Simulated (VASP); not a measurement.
# Tc (P-1) in VASP: single point with PBE

Aim: the single point of Tc with PBE.

Everything below comes from runs of VASP 6.6.1. Logs are shortened: lines on timing, memory, paths and dates and some standing lists are left out, and cuts for length are marked.

### 1 The cell of the first run

The typed cell holds 8 atoms: a = 5.206 Å, b = 5.506 Å, c = 5.186 Å, α = 105.33°, β = 116.15°, γ = 105.33°.

### 2 Single point, PBE

INCAR

```
PREC     = Accurate       # precision mode
ENCUT    = 520            # plane-wave cutoff, eV
EDIFF    = 1E-7           # SCF threshold, eV
ISMEAR   = -1             # smearing method
SIGMA    = 0.08           # smearing width, eV
LREAL    = F              # projectors in reciprocal space
LASPH    = T              # aspherical terms in the spheres
NELM     = 60             # most SCF steps
ALGO     = Normal         # electronic algorithm
ISIF     = 2              # what is computed and relaxed
LWAVE    = F              # write WAVECAR
LCHARG   = F              # write CHGCAR
GGA      = PE             # functional
NBANDS   = 62             # bands
KPAR     = 4
```

KPOINTS

```
Automatic mesh
0
Gamma
  8 8 8
```

POSCAR

```
Tc
1.0
    2.7528284888      0.0000000000     -4.4185911292
   -2.7528284888      4.7680388071      0.0000000000
    2.7420848195      0.0000000000      4.4013463635
Tc
8
Direct
    0.0416666667      0.3333333333      0.2916666667
    0.0416666667      0.8333333333      0.2916666667
    0.5416666667      0.3333333333      0.7916666667
    0.5416666667      0.8333333333      0.7916666667
    0.9583333333      0.1666666667      0.7083333333
    0.9583333333      0.6666666667      0.7083333333
    0.4583333333      0.1666666667      0.2083333333
    0.4583333333      0.6666666667      0.2083333333
```

Potentials or basis: VASP PAW PBE potentials, release 64 (Tc_pv).

On the command line:

```console
$ cat potpaw_PBE.64/Tc_pv/POTCAR > POTCAR
$ mpirun -np 4 vasp_std > vasp.out
```

OUTCAR:

```text
PREC = Accurate
   ENCUT = 520
   EDIFF = 1E-7
   ISMEAR = -1
   LREAL = F
   LASPH = T
   NELM = 60
   ISIF = 2
   GGA = PE

 ion  position               nearest neighbor table
   1  0.042  0.333  0.292-   5 2.71   5 2.71   6 2.72   8 2.72   7 2.72   7 2.72   3 2.75   3 2.75
                             4 2.75   4 2.75   2 2.75   2 2.75
   2  0.042  0.833  0.292-   6 2.71   6 2.71   5 2.72   7 2.72   8 2.72   8 2.72   4 2.75   4 2.75
                             3 2.75   3 2.75   1 2.75   1 2.75
   3  0.542  0.333  0.792-   7 2.71   7 2.71   8 2.72   6 2.72   5 2.72   5 2.72   1 2.75   1 2.75
                             2 2.75   2 2.75   4 2.75   4 2.75
   4  0.542  0.833  0.792-   8 2.71   8 2.71   7 2.72   5 2.72   6 2.72   6 2.72   2 2.75   2 2.75
                             1 2.75   1 2.75   3 2.75   3 2.75
   5  0.958  0.167  0.708-   1 2.71   1 2.71   2 2.72   4 2.72   3 2.72   3 2.72   7 2.75   7 2.75
                             8 2.75   8 2.75   6 2.75   6 2.75
   6  0.958  0.667  0.708-   2 2.71   2 2.71   1 2.72   3 2.72   4 2.72   4 2.72   8 2.75   8 2.75
                             7 2.75   7 2.75   5 2.75   5 2.75
   7  0.458  0.167  0.208-   3 2.71   3 2.71   4 2.72   2 2.72   1 2.72   1 2.72   5 2.75   5 2.75
                             6 2.75   6 2.75   8 2.75   8 2.75
   8  0.458  0.667  0.208-   4 2.71   4 2.71   3 2.72   1 2.72   2 2.72   2 2.72   6 2.75   6 2.75
                             5 2.75   5 2.75   7 2.75   7 2.75

  LATTYP: Found a triclinic cell.
 ALAT       =     5.2059593022
 B/A-ratio  =     1.6942014957
 C/A-ratio  =     1.0575681941
 COS(alpha) =     0.0006090554
 COS(beta)  =     0.2643920485
 COS(gamma) =     0.8493998598

  Lattice vectors:

 A1 = (  -2.7528284888,   0.0000000000,   4.4185911292)
 A2 = (  -0.0107436693,   0.0000000000,   8.8199374927)
 A3 = (  -2.7528284888,   4.7680388071,   0.0000000000)

Analysis of symmetry for initial positions (statically):
=====================================================================
 Subroutine PRICEL returns following result:

  LATTYP: Found a triclinic cell.
 ALAT       =     2.7474701840
 B/A-ratio  =     1.0019502686
 C/A-ratio  =     1.6051027756
 COS(alpha) =     0.0006090554
 COS(beta)  =     0.0043564015
 COS(gamma) =     0.4999975378

  Lattice vectors:

 A1 = (   2.7474566542,   0.0000000000,  -0.0086223828)
 A2 = (   1.3764142444,  -2.3840194035,   0.0000000000)
 A3 = (   0.0053718347,   0.0000000000,  -4.4099687463)

   4 primitive cells build up your supercell.

 Routine SETGRP: Setting up the symmetry group for a
 triclinic supercell.

 Subroutine GETGRP returns: Found  2 space group operations
 (whereof  2 operations were pure point group operations)
 out of a pool of  2 trial point group operations.

The static configuration has the point symmetry S_2 .

Analysis of symmetry for dynamics (positions and initial velocities):
=====================================================================
 Subroutine PRICEL returns following result:

  LATTYP: Found a triclinic cell.
 ALAT       =     2.7474701840
 B/A-ratio  =     1.0019502686
 C/A-ratio  =     1.6051027756
 COS(alpha) =     0.0006090554
 COS(beta)  =     0.0043564015
 COS(gamma) =     0.4999975378

  Lattice vectors:

 A1 = (   2.7474566542,   0.0000000000,  -0.0086223828)
 A2 = (   1.3764142444,  -2.3840194035,   0.0000000000)
 A3 = (   0.0053718347,   0.0000000000,  -4.4099687463)

   4 primitive cells build up your supercell.

 Routine SETGRP: Setting up the symmetry group for a
 triclinic supercell.

 Subroutine GETGRP returns: Found  2 space group operations
 (whereof  2 operations were pure point group operations)
 out of a pool of  2 trial point group operations.

The dynamic configuration has the point symmetry S_2 .

 Subroutine INISYM returns: Found  2 space group operations
 (whereof  2 operations are pure point group operations),
 and found     4 'primitive' translations

----------------------------------------------------------------------------------------

                                     Primitive cell

  volume of cell :      28.8851

  direct lattice vectors                    reciprocal lattice vectors
     2.747456654  0.000000000 -0.008622383     0.363974377  0.210140704  0.000443361
     1.376414244 -2.384019404  0.000000000     0.000000000 -0.419459673  0.000000000
     0.005371835  0.000000000 -4.409968746    -0.000711644 -0.000410868 -0.226759844

  length of vectors
     2.747470184  2.752828489  4.409972018     0.420281642  0.419459673  0.226761332

  position of ions in fractional coordinates (direct lattice)
     0.333333333  0.333333333  0.750000000
     0.666666667  0.666666667  0.250000000

  ion indices of the primitive-cell ions
   primitive index   ion index
                 1           1
                 2           7

----------------------------------------------------------------------------------------

 KPOINTS: Automatic mesh

Automatic generation of k-mesh.
 Grid dimensions read from file:
 generate k-points for:    8    8    8

 Generating k-lattice:

  Cartesian coordinates                     Fractional coordinates (reciprocal lattice)
     0.022703921  0.013108115 -0.014144780     0.125000000  0.000000000 -0.000000000
     0.000000000  0.026216230  0.000000000     0.000000000  0.125000000  0.000000000
     0.022792876  0.013159473  0.014200200     0.000000000  0.000000000  0.125000000

  Length of vectors
     0.029788681  0.026216230  0.029905395

  Shift w.r.t. Gamma in fractional coordinates (k-lattice)
     0.000000000  0.000000000  0.000000000

 Subroutine IBZKPT returns following result:
 ===========================================

 Found    260 irreducible k-points:

 Following reciprocal coordinates:
            Coordinates               Weight
  0.000000  0.000000  0.000000      1.000000
  0.125000 -0.000000  0.000000      2.000000
  0.250000 -0.000000  0.000000      2.000000
  0.375000 -0.000000  0.000000      2.000000
  0.500000 -0.000000  0.000000      1.000000
  0.000000  0.125000  0.000000      2.000000
[... 16 lines left out ...]
  0.125000  0.375000  0.000000      2.000000
  0.250000  0.375000  0.000000      2.000000
 [... further k-points ...]
   k-points           NKPTS =    260   k-points in BZ     NKDIM =    260   number of bands    NBANDS=     62
   number of dos      NEDOS =    301   number of ions     NIONS =      8
   total plane-waves  NPLWV =  67200
   dimension x,y,z NGX =    40 NGY =   42 NGZ =   40
   dimension x,y,z NGXF=    80 NGYF=   84 NGZF=   80
   ions per type =               8
   NGX,Y,Z   is equivalent  to a cutoff of  12.77, 12.68, 12.82 a.u.
   NGXF,Y,Z  is equivalent  to a cutoff of  25.55, 25.36, 25.65 a.u.
 SYSTEM =  unknown system
   PREC   = accura    normal or accurate (medium, high low for compatibility)
   ISTART =      0    job   : 0-new  1-cont  2-samecut
   ICHARG =      2    charge: 1-file 2-atom 10-const
   ISPIN  =      1    spin polarized calculation?
   LNONCOLLINEAR =      F non collinear calculations
   LSORBIT =      F    spin-orbit coupling
   LASPH  =      T    aspherical Exc in radial PAW
   ENCUT  =  520.0 eV  38.22 Ry    6.18 a.u.   9.68 10.24  9.64*2*pi/ulx,y,z
   NELM   =     60;   NELMIN=  2; NELMDL= -5     # of ELM steps
   EDIFF  = 0.1E-06   stopping-criterion for ELM
   LREAL  =      F    real-space projection
   EDIFFG = 0.1E-05   stopping-criterion for IOM
   NSW    =      0    number of steps for IOM
   IBRION =     -1    ionic relax: 0-MD 1-quasi-New 2-CG
   NFREE  =      0    steps in history (QN), initial steepest desc. (CG)
   ISIF   =      2    stress and relaxation
   ISYM   =      2    0-nonsym 1-usesym 2-fastsym
   POTIM  = 0.5000    time-step for ionic-motion
   TEBEG  =    0.0;   TEEND  =   0.0 temperature during run
   PSTRESS=    0.0 pullay stress
   NELECT =     104.0000    total number of electrons
   NUPDOWN=      -1.0000    fix difference up-down
   EMIN   =  10.00;   EMAX   =-10.00  energy-range for DOS
   EFERMI =   0.00;   METHOD = LEGACY
   ISMEAR =    -1;   SIGMA  =   0.08  broadening in eV -4-tet -1-fermi 0-gaus
   EFERMI_NEDOS =   21; number of points for ismear=-14 and -15
   IALGO  =     38    algorithm
   IMIX   =      4    mixing-type and parameters
     AMIX     =   0.40;   BMIX     =  1.00
     AMIX_MAG =   1.60;   BMIX_MAG =  1.00
  volume/ion in A,a.u.               =      14.44        97.46
  Fermi-wavevector in a.u.,A,eV,Ry     =   1.580670  2.987033 33.994382  2.498517
  Thomas-Fermi vector in A             =   2.680862
   LORBIT       =      0    0 simple, 1 ext, 2 COOP (PROOUT), +10 PAW based schemes
   GGA     = PE    functional components
   LHFCALC =     F    Hartree Fock is set to
   AEXX    =    0.0000 exact exchange contribution
   IVDW    =     0    specifies the selected vdW correction
   LEPSILON=     F    determine dielectric tensor
   LRPA    =     F    only Hartree local field effects (RPA)
 non-spin polarized calculation
  energy-cutoff  :      520.00
  volume of cell :      115.54
 maximum number of plane-waves:      3140
   NGX = 19   NGY = 21   NGZ = 19

 number of electron     104.0000001 magnetization

 Free energy of the ion-electron system (eV)
  ---------------------------------------------------
  ext. energy  EPLUGINS =         0.00000000
  ---------------------------------------------------
  free energy    TOTEN  =       -82.88159272 eV

  energy without entropy =      -82.70248618  energy(sigma->0) =      -82.79203945

 E-fermi :  12.4910     XC(G=0): -13.7433

 val. band max:       12.4906406212   @ k =   0.3750   0.5000   0.1250
 cond. band min:      12.4931683069   @ k =   0.1250  -0.1250   0.2500
 fundamental gap:      0.0025276857
 Fermi energy:        12.4909597454

 k-point     1 :       0.0000    0.0000    0.0000
  band No.  band energies     occupation
      1     -26.9351      2.00000
      2     -26.8524      2.00000
      3     -26.8515      2.00000
      4     -26.8515      2.00000
      5     -26.8510      2.00000
      6     -26.7732      2.00000
[... 1549 lines left out ...]
     61      14.6060      0.00000
     62      14.9197      0.00000

 [... further k-points ...]

------------------------ aborting loop because EDIFF is reached ----------------------------------------

  FORCE on cell =-STRESS in cart. coord.  units (eV):
  Direction    XX          YY          ZZ          XY          YZ          ZX
  --------------------------------------------------------------------------------------
  -------------------------------------------------------------------------------------
  Total       -0.0138686     -0.3812022     -0.8481205      0.1173613      0.1753467      0.4190819
  in kB       -0.1923124     -5.2860522    -11.7607135      1.6274247      2.4314966      5.8113225
  external PRESSURE =      -5.7463594 kB  Pullay stress =       0.0000000 kB

 VOLUME and BASIS-vectors are now :
 -----------------------------------------------------------------------------
  energy-cutoff  :      520.00
  volume of cell :      115.54
      direct lattice vectors                 reciprocal lattice vectors
     2.752828489  0.000000000 -4.418591129     0.181631366  0.104864918 -0.113158241
    -2.752828489  4.768038807  0.000000000     0.000000000  0.209729837  0.000000000
     2.742084820  0.000000000  4.401346364     0.182343010  0.105275786  0.113601602

 POSITION                                       TOTAL-FORCE (eV/Angst)
 -----------------------------------------------------------------------------------
     -0.00313      1.58935      1.09962         0.003969      0.002470      0.000040
     -1.37955      3.97337      1.09962         0.003969      0.002470      0.000040
      2.74432      1.58935      1.09100         0.003969      0.002470      0.000040
      1.36791      3.97337      1.09100         0.003969      0.002470      0.000040
      4.12163      0.79467     -1.11686        -0.003969     -0.002470     -0.000040
      2.74522      3.17869     -1.11686        -0.003969     -0.002470     -0.000040
      1.37418      0.79467     -1.10824        -0.003969     -0.002470     -0.000040
     -0.00224      3.17869     -1.10824        -0.003969     -0.002470     -0.000040
 -----------------------------------------------------------------------------------
    total drift:                               -0.000000      0.000000     -0.000000

  FREE ENERGIE OF THE ION-ELECTRON SYSTEM (eV)
  ---------------------------------------------------
  free  energy   TOTEN  =       -82.8815927229 eV

  energy  without entropy=      -82.7024861779  energy(sigma->0) =      -82.79203945
```

It took 8 min on 4 MPI ranks of Intel Xeon Platinum 8259CL at 2.50GHz (Skylake/Cascade Lake), shared host; peak memory 1.1 GiB.

What came out:

```
Free energy            : -82.8816 eV
Pressure               : -0.6 GPa
Largest force          : 0.005 eV/Å
Band gap on the k mesh : zero (band 52 reaches 13.25 eV, above the bottom of band 53 at 12.11 eV)
```

Forces in eV/Å, atoms in the order of the input:
```
Tc   0.004  0.002  0.000
Tc   0.004  0.002  0.000
Tc   0.004  0.002  0.000
Tc   0.004  0.002  0.000
Tc  -0.004 -0.002  0.000
Tc  -0.004 -0.002  0.000
Tc  -0.004 -0.002  0.000
Tc  -0.004 -0.002  0.000
```
